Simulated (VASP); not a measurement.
# CdTe (P1) in VASP: a series of runs

The runs below take CdTe through single point, with LDA.

Program: VASP 6.6.1. These are calculated values, not measurements. Logs are shortened: lines on timing, memory, paths and dates and some standing lists are left out, and cuts for length are marked.

## Step 1: The cell of the first run

The typed cell holds 16 atoms: a = 9.167 Å, b = 9.167 Å, c = 9.167 Å, α = 60.00°, β = 60.00°, γ = 60.00°.

## Step 2: Single point, LDA

INCAR

```
PREC = Accurate ; ENCUT = 520
EDIFF = 1E-7 ; ISMEAR = 0
SIGMA = 0.01 ; LREAL = Auto
LASPH = True ; NELM = 100
ALGO = Normal ; ISIF = 2
LWAVE = False ; LCHARG = False
NBANDS = 86
```

KPOINTS

```
regular mesh
0
Gamma
  2 2 2
```

POSCAR

```
CdTe
1.0
    0.0000000000      6.4820000000      6.4820000000
    6.4820000000      0.0000000000      6.4820000000
    6.4820000000      6.4820000000      0.0000000000
Cd Te
8 8
Direct
   -0.0144060789      0.0033913500     -0.0021171125
    0.5128435165     -0.0394490579      0.0009378895
   -0.0119089456      0.5076484971      0.0288824560
    0.5112820703      0.5368883762     -0.0347449791
    0.0048480238     -0.0138049015      0.5005691144
    0.4960666055      0.0355386126      0.4561048639
   -0.0075476360      0.5005755851      0.5018837696
    0.4995533691      0.4792915835      0.5277283737
    0.3827551102      0.4018063361      0.3495320621
    0.8708495583      0.3681122731      0.3896066392
    0.3708936298      0.8562789994      0.3951939242
    0.8814486255      0.8758852248      0.3687332579
    0.3891717569      0.3384529338      0.9075878832
    0.8737714208      0.3819276029      0.8735432660
    0.3591057677      0.8977147561      0.8509742863
    0.8801700698      0.8709414804      0.8831141263
```

Potentials or basis: VASP PAW LDA potentials, release 64 (Cd, Te).

The run is started by

```sh
$ cat potpaw_LDA.64/Cd/POTCAR potpaw_LDA.64/Te/POTCAR > POTCAR
$ mpirun -np 1 vasp_std > vasp.out
```

OUTCAR:

```text
PREC = Accurate
   ENCUT = 520
   EDIFF = 1E-7
   ISMEAR = 0
   LREAL = Auto
   LASPH = True
   NELM = 100
   ISIF = 2

 ion  position               nearest neighbor table
   1  0.986  0.003  0.998-  16 2.64  12 2.78  15 2.80  14 2.84
   2  0.513  0.961  0.001-  16 2.77  15 2.78  13 2.85  11 2.96
   3  0.988  0.508  0.029-  10 2.70  16 2.73  14 2.97  13 3.02
   4  0.511  0.537  0.965-  15 2.71  14 2.73   9 2.88  13 2.90
   5  0.005  0.986  0.501-  12 2.74  11 2.74  10 2.86  16 2.87
   6  0.496  0.036  0.456-   9 2.75  11 2.79  12 2.90  15 2.96
[... 8 lines left out ...]
  15  0.359  0.898  0.851-   4 2.71   2 2.78   1 2.80   6 2.96
  16  0.880  0.871  0.883-   1 2.64   3 2.73   2 2.77   5 2.87

  LATTYP: Found a face centered cubic cell.
 ALAT       =    12.9640000000

  Lattice vectors:

 A1 = (   0.0000000000,   6.4820000000,   6.4820000000)
 A2 = (   6.4820000000,   0.0000000000,   6.4820000000)
 A3 = (   6.4820000000,   6.4820000000,   0.0000000000)

Analysis of symmetry for initial positions (statically):
=====================================================================
 Subroutine PRICEL returns:
 Original cell was already a primitive cell.

 Routine SETGRP: Setting up the symmetry group for a
 face centered cubic supercell.

 Subroutine GETGRP returns: Found  1 space group operations
 (whereof  1 operations were pure point group operations)
 out of a pool of 48 trial point group operations.

The static configuration has the point symmetry C_1 .

Analysis of symmetry for dynamics (positions and initial velocities):
=====================================================================
 Subroutine PRICEL returns:
 Original cell was already a primitive cell.

 Routine SETGRP: Setting up the symmetry group for a
 face centered cubic supercell.

 Subroutine GETGRP returns: Found  1 space group operations
 (whereof  1 operations were pure point group operations)
 out of a pool of 48 trial point group operations.

The dynamic configuration has the point symmetry C_1 .

 Subroutine INISYM returns: Found  1 space group operations
 (whereof  1 operations are pure point group operations),
 and found     1 'primitive' translations

----------------------------------------------------------------------------------------

                                     Primitive cell

  volume of cell :     544.6996

  direct lattice vectors                    reciprocal lattice vectors
     0.000000000  6.482000000  6.482000000    -0.077136686  0.077136686  0.077136686
     6.482000000  0.000000000  6.482000000     0.077136686 -0.077136686  0.077136686
     6.482000000  6.482000000  0.000000000     0.077136686  0.077136686 -0.077136686

  length of vectors
     9.166932311  9.166932311  9.166932311     0.133604660  0.133604660  0.133604660

  position of ions in fractional coordinates (direct lattice)
     0.985593921  0.003391350  0.997882887
     0.512843516  0.960550942  0.000937890
     0.988091054  0.507648497  0.028882456
     0.511282070  0.536888376  0.965255021
     0.004848024  0.986195098  0.500569114
     0.496066605  0.035538613  0.456104864
[... 8 lines left out ...]
     0.359105768  0.897714756  0.850974286
     0.880170070  0.870941480  0.883114126

  ion indices of the primitive-cell ions
   primitive index   ion index
                 1           1
                 2           2
                 3           3
                 4           4
                 5           5
                 6           6
[... 8 lines left out ...]
                15          15
                16          16

----------------------------------------------------------------------------------------

 KPOINTS: regular mesh

Automatic generation of k-mesh.
 Grid dimensions read from file:
 generate k-points for:    2    2    2

 Generating k-lattice:

  Cartesian coordinates                     Fractional coordinates (reciprocal lattice)
    -0.038568343  0.038568343  0.038568343     0.500000000  0.000000000  0.000000000
     0.038568343 -0.038568343  0.038568343     0.000000000  0.500000000  0.000000000
     0.038568343  0.038568343 -0.038568343     0.000000000  0.000000000  0.500000000

  Length of vectors
     0.066802330  0.066802330  0.066802330

  Shift w.r.t. Gamma in fractional coordinates (k-lattice)
     0.000000000  0.000000000  0.000000000

 Subroutine IBZKPT returns following result:
 ===========================================

 Found      8 irreducible k-points:

 Following reciprocal coordinates:
            Coordinates               Weight
  0.000000  0.000000  0.000000      1.000000
  0.500000  0.000000  0.000000      1.000000
  0.000000  0.500000  0.000000      1.000000
  0.000000  0.000000  0.500000      1.000000
  0.500000  0.500000  0.500000      1.000000
  0.500000  0.500000  0.000000      1.000000
  0.000000  0.500000  0.500000      1.000000
  0.500000  0.000000  0.500000      1.000000
   k-points           NKPTS =      8   k-points in BZ     NKDIM =      8   number of bands    NBANDS=     86
   number of dos      NEDOS =    301   number of ions     NIONS =     16
   total plane-waves  NPLWV = 343000
   dimension x,y,z NGX =    70 NGY =   70 NGZ =   70
   dimension x,y,z NGXF=   140 NGYF=  140 NGZF=  140
   ions per type =               8   8
   NGX,Y,Z   is equivalent  to a cutoff of  12.69, 12.69, 12.69 a.u.
   NGXF,Y,Z  is equivalent  to a cutoff of  25.39, 25.39, 25.39 a.u.
 SYSTEM =  unknown system
   PREC   = accura    normal or accurate (medium, high low for compatibility)
   ISTART =      0    job   : 0-new  1-cont  2-samecut
   ICHARG =      2    charge: 1-file 2-atom 10-const
   ISPIN  =      1    spin polarized calculation?
   LNONCOLLINEAR =      F non collinear calculations
   LSORBIT =      F    spin-orbit coupling
   LASPH  =      T    aspherical Exc in radial PAW
   ENCUT  =  520.0 eV  38.22 Ry    6.18 a.u.  17.04 17.04 17.04*2*pi/ulx,y,z
   NELM   =    100;   NELMIN=  2; NELMDL= -5     # of ELM steps
   EDIFF  = 0.1E-06   stopping-criterion for ELM
   LREAL  =      T    real-space projection
   EDIFFG = 0.1E-05   stopping-criterion for IOM
   NSW    =      0    number of steps for IOM
   IBRION =     -1    ionic relax: 0-MD 1-quasi-New 2-CG
   NFREE  =      0    steps in history (QN), initial steepest desc. (CG)
   ISIF   =      2    stress and relaxation
   ISYM   =      2    0-nonsym 1-usesym 2-fastsym
   POTIM  = 0.5000    time-step for ionic-motion
   TEBEG  =    0.0;   TEEND  =   0.0 temperature during run
   PSTRESS=    0.0 pullay stress
   NELECT =     144.0000    total number of electrons
   NUPDOWN=      -1.0000    fix difference up-down
   EMIN   =  10.00;   EMAX   =-10.00  energy-range for DOS
   EFERMI =   0.00;   METHOD = LEGACY
   ISMEAR =     0;   SIGMA  =   0.01  broadening in eV -4-tet -1-fermi 0-gaus
   EFERMI_NEDOS =   21; number of points for ismear=-14 and -15
   IALGO  =     38    algorithm
   IMIX   =      4    mixing-type and parameters
     AMIX     =   0.40;   BMIX     =  1.00
     AMIX_MAG =   1.60;   BMIX_MAG =  1.00
  volume/ion in A,a.u.               =      34.04       229.74
  Fermi-wavevector in a.u.,A,eV,Ry     =   1.050695  1.985526 15.020285  1.103960
  Thomas-Fermi vector in A             =   2.185708
   LORBIT       =      0    0 simple, 1 ext, 2 COOP (PROOUT), +10 PAW based schemes
   GGA     = CA    functional components
   LHFCALC =     F    Hartree Fock is set to
   AEXX    =    0.0000 exact exchange contribution
   IVDW    =     0    specifies the selected vdW correction
   LEPSILON=     F    determine dielectric tensor
   LRPA    =     F    only Hartree local field effects (RPA)
 non-spin polarized calculation
 Gauss-broadening in eV      SIGMA  =   0.01
  energy-cutoff  :      520.00
  volume of cell :      544.70
 maximum number of plane-waves:     14684
 NGX is ok and might be reduce to    70
   NGX = 35   NGY = 35   NGZ = 35

 number of electron     144.0000003 magnetization

 Free energy of the ion-electron system (eV)
  ---------------------------------------------------
  ext. energy  EPLUGINS =         0.00000000
  ---------------------------------------------------
  free energy    TOTEN  =       -47.22933712 eV

  energy without entropy =      -47.22933712  energy(sigma->0) =      -47.22933712

 E-fermi :   2.3026     XC(G=0):  -8.9469

 val. band max:        2.2190857959   @ k =   0.0000   0.0000   0.0000
 cond. band min:       2.6936017222   @ k =   0.0000   0.0000   0.0000
 fundamental gap:      0.4745159264
 Fermi energy:         2.3026009921

 k-point     1 :       0.0000    0.0000    0.0000
  band No.  band energies     occupation
      1      -9.1889      2.00000
      2      -8.8869      2.00000
      3      -8.7749      2.00000
      4      -8.6462      2.00000
      5      -8.6049      2.00000
      6      -8.5328      2.00000
[... 76 lines left out ...]
     83       4.8542      0.00000
     84       6.6030      0.00000

 k-point     2 :       0.5000    0.0000    0.0000
  band No.  band energies     occupation
      1      -9.1137      2.00000
      2      -8.8572      2.00000
      3      -8.7920      2.00000
      4      -8.6935      2.00000
      5      -8.5839      2.00000
      6      -8.5685      2.00000
[... 76 lines left out ...]
     83       6.3985      0.00000
     84       6.6203      0.00000

 k-point     3 :       0.0000    0.5000    0.0000
  band No.  band energies     occupation
      1      -9.0999      2.00000
      2      -8.9058      2.00000
      3      -8.7645      2.00000
      4      -8.6452      2.00000
      5      -8.6128      2.00000
      6      -8.5636      2.00000
[... 76 lines left out ...]
     83       6.4321      0.00000
     84       6.5244      0.00000

 k-point     4 :       0.0000    0.0000    0.5000
  band No.  band energies     occupation
      1      -9.0886      2.00000
      2      -8.9385      2.00000
      3      -8.7210      2.00000
      4      -8.7097      2.00000
      5      -8.5932      2.00000
      6      -8.5539      2.00000
[... 76 lines left out ...]
     83       6.4357      0.00000
     84       6.5118      0.00000

 k-point     5 :       0.5000    0.5000    0.5000
  band No.  band energies     occupation
      1      -9.0962      2.00000
      2      -8.8501      2.00000
      3      -8.8484      2.00000
      4      -8.6530      2.00000
      5      -8.5915      2.00000
      6      -8.5553      2.00000
[... 76 lines left out ...]
     83       6.4310      0.00000
     84       6.4839      0.00000

 k-point     6 :       0.5000    0.5000    0.0000
  band No.  band energies     occupation
      1      -9.0685      2.00000
      2      -8.9003      2.00000
      3      -8.7477      2.00000
      4      -8.7171      2.00000
      5      -8.6080      2.00000
      6      -8.5239      2.00000
[... 76 lines left out ...]
     83       6.6290      0.00000
     84       6.7554      0.00000

 k-point     7 :       0.0000    0.5000    0.5000
  band No.  band energies     occupation
      1      -9.0878      2.00000
      2      -8.8512      2.00000
      3      -8.7733      2.00000
      4      -8.7004      2.00000
      5      -8.6074      2.00000
      6      -8.5688      2.00000
[... 76 lines left out ...]
     83       6.6413      0.00000
     84       6.8352      0.00000

 k-point     8 :       0.5000    0.0000    0.5000
  band No.  band energies     occupation
      1      -9.0688      2.00000
      2      -8.8977      2.00000
      3      -8.7487      2.00000
      4      -8.6640      2.00000
      5      -8.6436      2.00000
      6      -8.5969      2.00000
[... 76 lines left out ...]
     83       6.6305      0.00000
     84       6.6870      0.00000
 [bands above 84 left out]

------------------------ aborting loop because EDIFF is reached ----------------------------------------

  FORCE on cell =-STRESS in cart. coord.  units (eV):
  Direction    XX          YY          ZZ          XY          YZ          ZX
  --------------------------------------------------------------------------------------
  -------------------------------------------------------------------------------------
  Total       -3.1092975     -3.3077912     -3.0538624      0.0093842      0.5840297      1.3266486
  in kB       -9.1456755     -9.7295241     -8.9826189      0.0276026      1.7178627      3.9021990
  external PRESSURE =      -9.2859395 kB  Pullay stress =       0.0000000 kB

 VOLUME and BASIS-vectors are now :
 -----------------------------------------------------------------------------
  energy-cutoff  :      520.00
  volume of cell :      544.70
      direct lattice vectors                 reciprocal lattice vectors
     0.000000000  6.482000000  6.482000000    -0.077136686  0.077136686  0.077136686
     6.482000000  0.000000000  6.482000000     0.077136686 -0.077136686  0.077136686
     6.482000000  6.482000000  0.000000000     0.077136686  0.077136686 -0.077136686

 POSITION                                       TOTAL-FORCE (eV/Angst)
 -----------------------------------------------------------------------------------
      6.49026     12.85690      6.41060         0.598933      0.378887      0.571932
      6.23237      3.33033      9.55054         0.540440     -0.021782     -0.172959
      3.47779      6.59202      9.69538        -1.003228      0.097559      0.141029
      9.73689      9.57091      6.79424        -0.169090      0.015694     -0.654486
      9.63721      3.27611      6.42394         0.319463      0.000348      0.100705
      3.18683      6.17198      3.44587         0.003388      0.404075     -0.084316
[... 8 lines left out ...]
     11.33500      7.84374      8.14671        -0.080778     -0.040707      0.415060
     11.36979     11.42961     11.35071        -0.590006     -0.690006     -0.340076
 -----------------------------------------------------------------------------------
    total drift:                                0.001434     -0.003448      0.002155

  FREE ENERGIE OF THE ION-ELECTRON SYSTEM (eV)
  ---------------------------------------------------
  free  energy   TOTEN  =       -47.2293371228 eV

  energy  without entropy=      -47.2293371228  energy(sigma->0) =      -47.22933712
```

Wall time 14 min (1 thread of Intel Xeon 6975P-C, shared host); peak memory 0.65 GiB.

What came out:

* Free energy: -47.2293 eV
* Pressure: -0.9 GPa
* Largest force: 1.018 eV/Å
* Band gap on the k mesh: 0.47 eV, direct

Forces in eV/Å, atoms in the order of the input:
```
Cd   0.599  0.379  0.572
Cd   0.540 -0.022 -0.173
Cd  -1.003  0.098  0.141
Cd  -0.169  0.016 -0.654
Cd   0.319  0.000  0.101
Cd   0.003  0.404 -0.084
Cd  -0.063  0.319  0.398
Cd   0.224  0.036 -0.311
Te   0.236 -0.138 -0.251
Te  -0.115  0.251 -0.337
Te  -0.451 -0.127  0.441
Te   0.154 -0.339 -0.395
Te   0.337 -0.604  0.137
Te   0.058  0.457  0.341
Te  -0.081 -0.041  0.415
Te  -0.590 -0.690 -0.340
```

Caveat: spin-orbit coupling is left out, which moves the levels of the heavy elements; forces of over 1 eV/Å act on the atoms, so gaps and moduli don't describe the material at rest.

(Part 1 of 2 ends here.)
